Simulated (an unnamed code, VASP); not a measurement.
# Al5HO8: VASP beside the unnamed code, part 2 of 3

One calculation is typed for both programs; each brings its own data sets. How far apart do they land? Of the first pair: The structure shown is the start of the unnamed-code relaxation below; VASP solves that cell, so the two are compared at the walk's first step.

VASP 6.6.1 and the unnamed code.

So far: The structure; the unnamed code: relaxation, PBE with D3(BJ).

### Step 3. VASP: single point, PBE with D3(BJ), start cell, pair 1

Level of this step: PBE with D3(BJ); plane waves and PAW (Al, O, H) (VASP).

The same cell, functional, mesh and smearing now go to VASP, with its own data sets.

Lines of VASP's logs that name or quote its potential files are left out.

INCAR

```
SYSTEM = Al5HO8
PREC = Accurate
ENCUT = 520
EDIFF = 1E-06
NELM = 120
ISMEAR = -1
SIGMA = 0.05
LREAL = .FALSE.
ALGO = Normal
GGA = PE
IVDW = 12
NBANDS = 84
LORBIT = 11
LWAVE = .FALSE.
LCHARG = .FALSE.
ISIF = 2
LASPH = .TRUE.
GGA_COMPAT = .FALSE.
EFERMI = MIDGAP
KPAR = 4
```

POSCAR

```
Al5HO8
1.0
    5.6153270000      0.0000000000      0.0000000000
   -2.8076640000      4.8630160000      0.0000000000
    0.0000000000      0.0000000000      8.8241000000
Al O H
10 16 2
Direct
    0.1656950426      0.3313900263      0.6420799855
    0.8343051354      0.6686099737      0.1420799855
    0.3333334270      0.6666667352      0.9594100248
    0.6666667511      0.3333332648      0.4594100248
    0.6666667511      0.3333332648      0.8477599982
    0.3333334270      0.6666667352      0.3477599982
    0.1656951350      0.8343050897      0.6420799855
    0.8343050431      0.1656949103      0.1420799855
    0.6686101033      0.8343050897      0.6420799855
    0.3313900748      0.1656949103      0.1420799855
    0.4855350919      0.9710700109      0.5065900205
    0.5144650862      0.0289299891      0.0065900205
    0.8342101327      0.6684199682      0.7444300269
    0.1657900454      0.3315800318      0.2444300269
    0.3333334270      0.6666667352      0.7522899786
    0.6666667511      0.3333332648      0.2522899786
    0.0000000000      0.0000000000      0.0241599710
    0.0000000000      0.0000000000      0.5241599710
    0.5144650426      0.4855351083      0.0065900205
    0.4855350602      0.5144650974      0.5065900205
    0.9710701521      0.4855351083      0.0065900205
    0.0289301288      0.5144650974      0.5065900205
    0.3315800434      0.1657899131      0.7444300269
    0.6684201347      0.8342100869      0.2444300269
    0.8342100773      0.1657899131      0.7444300269
    0.1657901008      0.8342100869      0.2444300269
    0.0000000000      0.0000000000      0.4131599823
    0.0000000000      0.0000000000      0.9131599823
```

KPOINTS

```
Automatic mesh
0
Gamma
3 3 2
0 0 0
```

Potentials, in the order of the species: Al, O and H (PBE family, release 64).

Run with:

```bash
mpirun -np 4 vasp_std
```

Numbers of over 12 decimals in the logs are rounded to 6 here.

The log of the run:

```text
[banner, memory and clock lines left out]
running    4 mpi-ranks, on    1 nodes
 distrk:  each k-point on    1 cores,    4 groups
 distr:  one band on    1 cores,    1 groups

 POSCAR found type information on POSCAR AlO H
 POSCAR found :  3 types and      28 ions
|                                                                             |
|               ----> ADVICE to this user running VASP <----                  |
|                                                                             |
|     You have a (more or less) 'large supercell' and for larger cells it     |
|     might be more efficient to use real-space projection operators.         |
|     Therefore, try LREAL= Auto in the INCAR file.                           |
|     Mind: For very accurate calculation, you might also keep the            |
|     reciprocal projection scheme (i.e. LREAL=.FALSE.).                      |
|                                                                             |

 LDA part: xc-table for (Slater+PW92), standard interpolation
 POSCAR, INCAR and KPOINTS ok, starting setup
 FFT: planning ... GRIDC
 FFT: planning ... GRID_SOFT
 FFT: planning ... GRID
 WAVECAR not read
 entering main loop
       N       E                     dE             d eps       ncg     rms          rms(c)
DAV:   1     0.685086382744E+03    0.68509E+03   -0.67378E+04  1008   0.144E+03
DAV:   2    -0.178720229441E+03   -0.86381E+03   -0.83807E+03  1240   0.317E+02
DAV:   3    -0.224367318958E+03   -0.45647E+02   -0.45433E+02  1216   0.765E+01
DAV:   4    -0.224848303713E+03   -0.48098E+00   -0.48003E+00  1192   0.867E+00
DAV:   5    -0.224855562522E+03   -0.72588E-02   -0.72539E-02  1200   0.103E+00    0.293E+01
DAV:   6    -0.201838815899E+03    0.23017E+02   -0.94387E+01  1160   0.326E+01    0.101E+01
DAV:   7    -0.201891367553E+03   -0.52552E-01   -0.23854E+00  1160   0.543E+00    0.570E+00
DAV:   8    -0.201900057227E+03   -0.86897E-02   -0.30067E-01  1176   0.261E+00    0.163E+00
DAV:   9    -0.201912853201E+03   -0.12796E-01   -0.60980E-02  1200   0.127E+00    0.450E-01
DAV:  10    -0.201918440727E+03   -0.55875E-02   -0.22811E-02  1216   0.606E-01    0.315E-01
DAV:  11    -0.201918272261E+03    0.16847E-03   -0.55606E-03  1208   0.374E-01    0.106E-01
DAV:  12    -0.201918451364E+03   -0.17910E-03   -0.84280E-04  1112   0.131E-01    0.253E-02
DAV:  13    -0.201918470411E+03   -0.19047E-04   -0.14753E-04  1184   0.446E-02    0.105E-02
DAV:  14    -0.201918469731E+03    0.67951E-06   -0.11023E-05  1168   0.124E-02    0.570E-03
DAV:  15    -0.201918470847E+03   -0.11155E-05   -0.20778E-06   816   0.662E-03    0.232E-03
DAV:  16    -0.201918470835E+03    0.11206E-07   -0.12600E-06   720   0.450E-03
   1 F= -.20767246E+03 E0= -.20767246E+03  d E =-.193369E-21
```

Hardware: 4 MPI ranks of Intel Xeon 6975P-C (Granite Rapids), shared host.

OUTCAR, selected parts (step 3):

```text
ion  position               nearest neighbor table
   1  0.166  0.331  0.642-  25 1.85  23 1.85  15 1.90  18 1.92  22 1.97  20 1.97   9 2.79   7 2.79
                             7 2.82   9 2.82   6 3.07   4 3.24   4 3.24   3 3.24   5 3.34   5 3.34
   2  0.834  0.669  0.142-  26 1.85  24 1.85  16 1.90  17 1.92  21 1.97  19 1.97  10 2.79   8 2.79
                            10 2.82   8 2.82   5 3.07   3 3.24   3 3.24   4 3.24   6 3.34   6 3.34
   3  0.333  0.667  0.959-  19 1.81  21 1.81  12 1.81  15 1.83   8 3.24  10 3.24   2 3.24   2 3.24
                             8 3.24  10 3.24   9 3.24   7 3.24   1 3.24
   4  0.667  0.333  0.459-  11 1.81  22 1.81  20 1.81  16 1.83   7 3.24   9 3.24   1 3.24   1 3.24
                             7 3.24   9 3.24  10 3.24   8 3.24   2 3.24
   5  0.667  0.333  0.848-  23 1.87  25 1.87  13 1.87  12 2.04  21 2.04  19 2.04  10 3.07   8 3.07
                             2 3.07   7 3.34   9 3.34   1 3.34   1 3.34   7 3.34   9 3.34
   6  0.333  0.667  0.348-  24 1.87  26 1.87  14 1.87  11 2.04  20 2.04  22 2.04   9 3.07   7 3.07
                             1 3.07   8 3.34  10 3.34   2 3.34   2 3.34   8 3.34  10 3.34
   7  0.166  0.834  0.642-  23 1.85  13 1.85  15 1.90  18 1.92  11 1.97  22 1.97   1 2.79   9 2.79
                             9 2.82   1 2.82   6 3.07   4 3.24   4 3.24   3 3.24   5 3.34   5 3.34
   8  0.834  0.166  0.142-  24 1.85  14 1.85  16 1.90  17 1.92  12 1.97  21 1.97   2 2.79  10 2.79
                            10 2.82   2 2.82   5 3.07   3 3.24   3 3.24   4 3.24   6 3.34   6 3.34
   9  0.669  0.834  0.642-  25 1.85  13 1.85  15 1.90  18 1.92  11 1.97  20 1.97   1 2.79   7 2.79
                             7 2.82   1 2.82   6 3.07   4 3.24   4 3.24   3 3.24   5 3.34   5 3.34
  10  0.331  0.166  0.142-  26 1.85  14 1.85  16 1.90  17 1.92  12 1.97  19 1.97   2 2.79   8 2.79
                             8 2.82   2 2.82   5 3.07   3 3.24   3 3.24   4 3.24   6 3.34   6 3.34
  11  0.486  0.971  0.507-   4 1.81   7 1.97   9 1.97   6 2.04
  12  0.514  0.029  0.007-   3 1.81   8 1.97  10 1.97   5 2.04
  13  0.834  0.668  0.744-   7 1.85   9 1.85   5 1.87
  14  0.166  0.332  0.244-   8 1.85  10 1.85   6 1.87
  15  0.333  0.667  0.752-   3 1.83   9 1.90   7 1.90   1 1.90
  16  0.667  0.333  0.252-   4 1.83  10 1.90   8 1.90   2 1.90
  17  0.000  0.000  0.024-  28 0.98   8 1.92   2 1.92  10 1.92
  18  0.000  0.000  0.524-  27 0.98   9 1.92   1 1.92   7 1.92
  19  0.514  0.486  0.007-   3 1.81   2 1.97  10 1.97   5 2.04
  20  0.486  0.514  0.507-   4 1.81   9 1.97   1 1.97   6 2.04
  21  0.971  0.486  0.007-   3 1.81   2 1.97   8 1.97   5 2.04
  22  0.029  0.514  0.507-   4 1.81   7 1.97   1 1.97   6 2.04
  23  0.332  0.166  0.744-   7 1.85   1 1.85   5 1.87
  24  0.668  0.834  0.244-   8 1.85   2 1.85   6 1.87
  25  0.834  0.166  0.744-   9 1.85   1 1.85   5 1.87
  26  0.166  0.834  0.244-  10 1.85   2 1.85   6 1.87
  27  0.000  0.000  0.413-  18 0.98
  28  0.000  0.000  0.913-  17 0.98

  LATTYP: Found a hexagonal cell.
 ALAT       =     5.6153270000
 C/A-ratio  =     1.5714311918

 Subroutine GETGRP returns: Found 12 space group operations
 (whereof  6 operations were pure point group operations)

The static configuration has the point symmetry C_3v.
 The point group associated with its full space group is C_6v.

 Found      6 irreducible k-points:

   k-points           NKPTS =      6   k-points in BZ     NKDIM =      6   number of bands    NBANDS=     84

   dimension x,y,z NGX =    42 NGY =   42 NGZ =   70
   dimension x,y,z NGXF=    84 NGYF=   84 NGZF=  140

   ENCUT  =  520.0 eV  38.22 Ry    6.18 a.u.  10.44 10.44 16.41*2*pi/ulx,y,z

   NELECT =     128.0000    total number of electrons

 k-points in reciprocal lattice and weights: Automatic mesh
   0.00000000  0.00000000  0.00000000       0.056
   0.33333333  0.00000000  0.00000000       0.333
   0.33333333  0.33333333  0.00000000       0.111
   0.00000000  0.00000000  0.50000000       0.056
   0.33333333  0.00000000  0.50000000       0.333
   0.33333333  0.33333333  0.50000000       0.111

 average (electrostatic) potential at core
       1 -72.3913       2 -72.3913       3 -72.9837       4 -72.9836       5 -72.2627
       6 -72.2627       7 -72.3913       8 -72.3913       9 -72.3913      10 -72.3913
      11 -68.2311      12 -68.2311      13 -67.2778      14 -67.2778      15 -68.8877
      16 -68.8877      17 -69.4505      18 -69.4505      19 -68.2310      20 -68.2311
      21 -68.2311      22 -68.2311      23 -67.2778      24 -67.2778      25 -67.2778
      26 -67.2778      27 -32.9388      28 -32.9388

 E-fermi :   8.1854

 k-point     1 :       0.0000    0.0000    0.0000
  band No.  band energies     occupation
    ...
     60       5.3103      2.00000
     61       5.4347      2.00000
     62       5.4347      2.00000
     63       5.7509      2.00000
     64       5.7509      2.00000
     65      10.6199      0.00000
     66      12.4272      0.00000
     67      13.1468      0.00000
     68      13.1871      0.00000
     69      13.3757      0.00000
    ...

 k-point     2 :       0.3333    0.0000    0.0000
  band No.  band energies     occupation
    ...
     60       4.7413      2.00000
     61       5.2628      2.00000
     62       5.3586      2.00000
     63       5.4534      2.00000
     64       5.6593      2.00000
     65      11.9989      0.00000
     66      13.2960      0.00000
     67      13.6459      0.00000
     68      13.8506      0.00000
     69      14.0480      0.00000
    ...

 k-point     3 :       0.3333    0.3333    0.0000
  band No.  band energies     occupation
    ...
     60       4.8757      2.00000
     61       5.1030      2.00000
     62       5.1030      2.00000
     63       5.4541      2.00000
     64       5.4541      2.00000
     65      13.4329      0.00000
     66      13.4329      0.00000
     67      13.8758      0.00000
     68      14.4130      0.00000
     69      14.6050      0.00000
    ...

 Edisp (eV)   -5.75399

  Total      -2.46943    -2.46943    -1.76093     0.00000    -0.00000     0.00000
  in kB     -16.41939   -16.41939   -11.70854     0.00000    -0.00000     0.00000
  external pressure =      -14.85 kB  Pullay stress =        0.00 kB

  energy-cutoff  :      520.00
  volume of cell :      240.96
      direct lattice vectors                 reciprocal lattice vectors
     5.615327000  0.000000000  0.000000000     0.178084019  0.102816871  0.000000000
    -2.807664000  4.863016000  0.000000000     0.000000000  0.205633706  0.000000000
     0.000000000  0.000000000  8.824100000     0.000000000  0.000000000  0.113326005

 POSITION                                       TOTAL-FORCE (eV/Angst)
 -----------------------------------------------------------------------------------
     -0.00000      1.61156      5.66578        -0.000000      0.017919     -0.027769
      2.80766      3.25146      1.25373         0.000000     -0.017919     -0.027769
      0.00000      3.24201      8.46593        -0.000000      0.000000      0.078637
      2.80766      1.62101      4.05388        -0.000000      0.000000      0.078637
      2.80766      1.62101      7.48072        -0.000000     -0.000000      0.065281
      0.00000      3.24201      3.06867        -0.000000      0.000000      0.065281
     -1.41202      4.05724      5.66578         0.015518     -0.008959     -0.027769
      4.21968      0.80578      1.25373        -0.015518      0.008959     -0.027769
      1.41202      4.05724      5.66578        -0.015518     -0.008959     -0.027769
      1.39565      0.80578      1.25373         0.015518      0.008959     -0.027769
     -0.00000      4.72233      4.47020        -0.000000      0.024772     -0.096098
      2.80766      0.14069      0.05815         0.000000     -0.024772     -0.096098
      2.80766      3.25054      6.56893         0.000000     -0.070128      0.123188
     -0.00000      1.61248      2.15688        -0.000000      0.070128      0.123188
      0.00000      3.24201      6.63828        -0.000000     -0.000000      0.173921
      2.80766      1.62101      2.22623        -0.000000      0.000000      0.173921
      0.00000      0.00000      0.21319        -0.000000     -0.000000      0.119527
      0.00000      0.00000      4.62524        -0.000000      0.000000      0.119527
      1.52567      2.36117      0.05815        -0.021453      0.012386     -0.096098
      1.28199      2.50185      4.47020         0.021453     -0.012386     -0.096098
      4.08966      2.36117      0.05815         0.021453      0.012386     -0.096098
     -1.28199      2.50185      4.47020        -0.021453     -0.012386     -0.096098
      1.39645      0.80624      6.56893         0.060733      0.035064      0.123188
      1.41122      4.05678      2.15688        -0.060733     -0.035064      0.123188
      4.21888      0.80624      6.56893        -0.060733      0.035064      0.123188
     -1.41122      4.05678      2.15688         0.060733     -0.035064      0.123188
      0.00000      0.00000      3.64576        -0.000000      0.000000     -0.435327
      0.00000      0.00000      8.05781        -0.000000      0.000000     -0.435327
 -----------------------------------------------------------------------------------
    total drift:                               -0.006723     -0.002415      0.001249

  FREE ENERGIE OF THE ION-ELECTRON SYSTEM (eV)
  ---------------------------------------------------
  free  energy   TOTEN  =      -207.6724582807 eV

  energy  without entropy=     -207.6724582807  energy(sigma->0) =     -207.67245828

 total charge
# of ion       s       p       d       tot
------------------------------------------
    1        0.313   0.407   0.000   0.720
    2        0.313   0.407   0.000   0.720
    3        0.337   0.403   0.000   0.740
    4        0.337   0.403   0.000   0.740
    5        0.298   0.366   0.000   0.663
    6        0.298   0.366   0.000   0.663
    7        0.313   0.407   0.000   0.720
    8        0.313   0.407   0.000   0.720
    9        0.313   0.407   0.000   0.720
   10        0.313   0.407   0.000   0.720
   11        1.547   3.615   0.000   5.163
   12        1.547   3.615   0.000   5.163
   13        1.546   3.622   0.000   5.168
   14        1.546   3.622   0.000   5.168
   15        1.548   3.663   0.000   5.211
   16        1.548   3.663   0.000   5.211
   17        1.550   3.717   0.000   5.268
   18        1.550   3.717   0.000   5.268
   19        1.547   3.615   0.000   5.163
   20        1.547   3.615   0.000   5.163
   21        1.547   3.615   0.000   5.163
   22        1.547   3.615   0.000   5.163
   23        1.546   3.622   0.000   5.168
   24        1.546   3.622   0.000   5.168
   25        1.546   3.622   0.000   5.168
   26        1.546   3.622   0.000   5.168
   27        0.578   0.127   0.000   0.706
   28        0.578   0.127   0.000   0.706
--------------------------------------------------
tot         29.059  62.422   0.000  91.481

[... 3 further parts left out ...]
```

The run ends at a pressure of -1.48 GPa, with forces up to 0.44 eV/Å.

### Step 4. Side by side

Known differences besides the potentials themselves: the cutoff is 420 eV in the unnamed code and 520 eV in VASP. Total energies have different zeros and are not compared.

Forces on 8 of the 28 atoms, those with the largest forces and the largest differences (eV/Å; atoms numbered as in POSCAR):

```
atom        unnamed x, y, z           VASP x, y, z
 O15    0.000, 0.000, 0.167    0.000, 0.000, 0.174
 O16    0.000, 0.000, 0.167    0.000, 0.000, 0.174
 O18    0.000, 0.000, 0.069    0.000, 0.000, 0.120
 O23    0.048, 0.028, 0.117    0.061, 0.035, 0.123
 O24  -0.048, -0.028, 0.117  -0.061, -0.035, 0.123
 O26   0.048, -0.028, 0.117   0.061, -0.035, 0.123
 H27   0.000, 0.000, -0.371   0.000, 0.000, -0.435
 H28   0.000, 0.000, -0.371   0.000, 0.000, -0.435
```

The forces differ by 14 meV/Å r.m.s., which is 15.3 % of the r.m.s. force of 0.090 eV/Å (both taken over all components).

### Step 5. The unnamed code: relaxation, PBE with D3(BJ)

This run makes the geometry at which the two programs are then compared. The cell compared in this pair holds 238.51 Å³, against 240.96 Å³ for the pair before.

The structure compared here is the end of the unnamed-code relaxation.

This is the run of step 2 again, met here at its other cell.

(Part 2 of 3 ends here.)

[Lines on the potential files, build, host, timing and source positions are cut from VASP's logs without a mark.]

[Logs are printed without paths, hosts, clocks, repeated set-up lines and the standing remarks that a program may print on its own settings, such as how far it seeks lower states.]

[Hosts, paths, dates, database ids (printed as entryN), source tags and the programs' standing remarks are cut or masked in the printed files.]

[VASP runs that did not converge can be left out without a line of their own.]
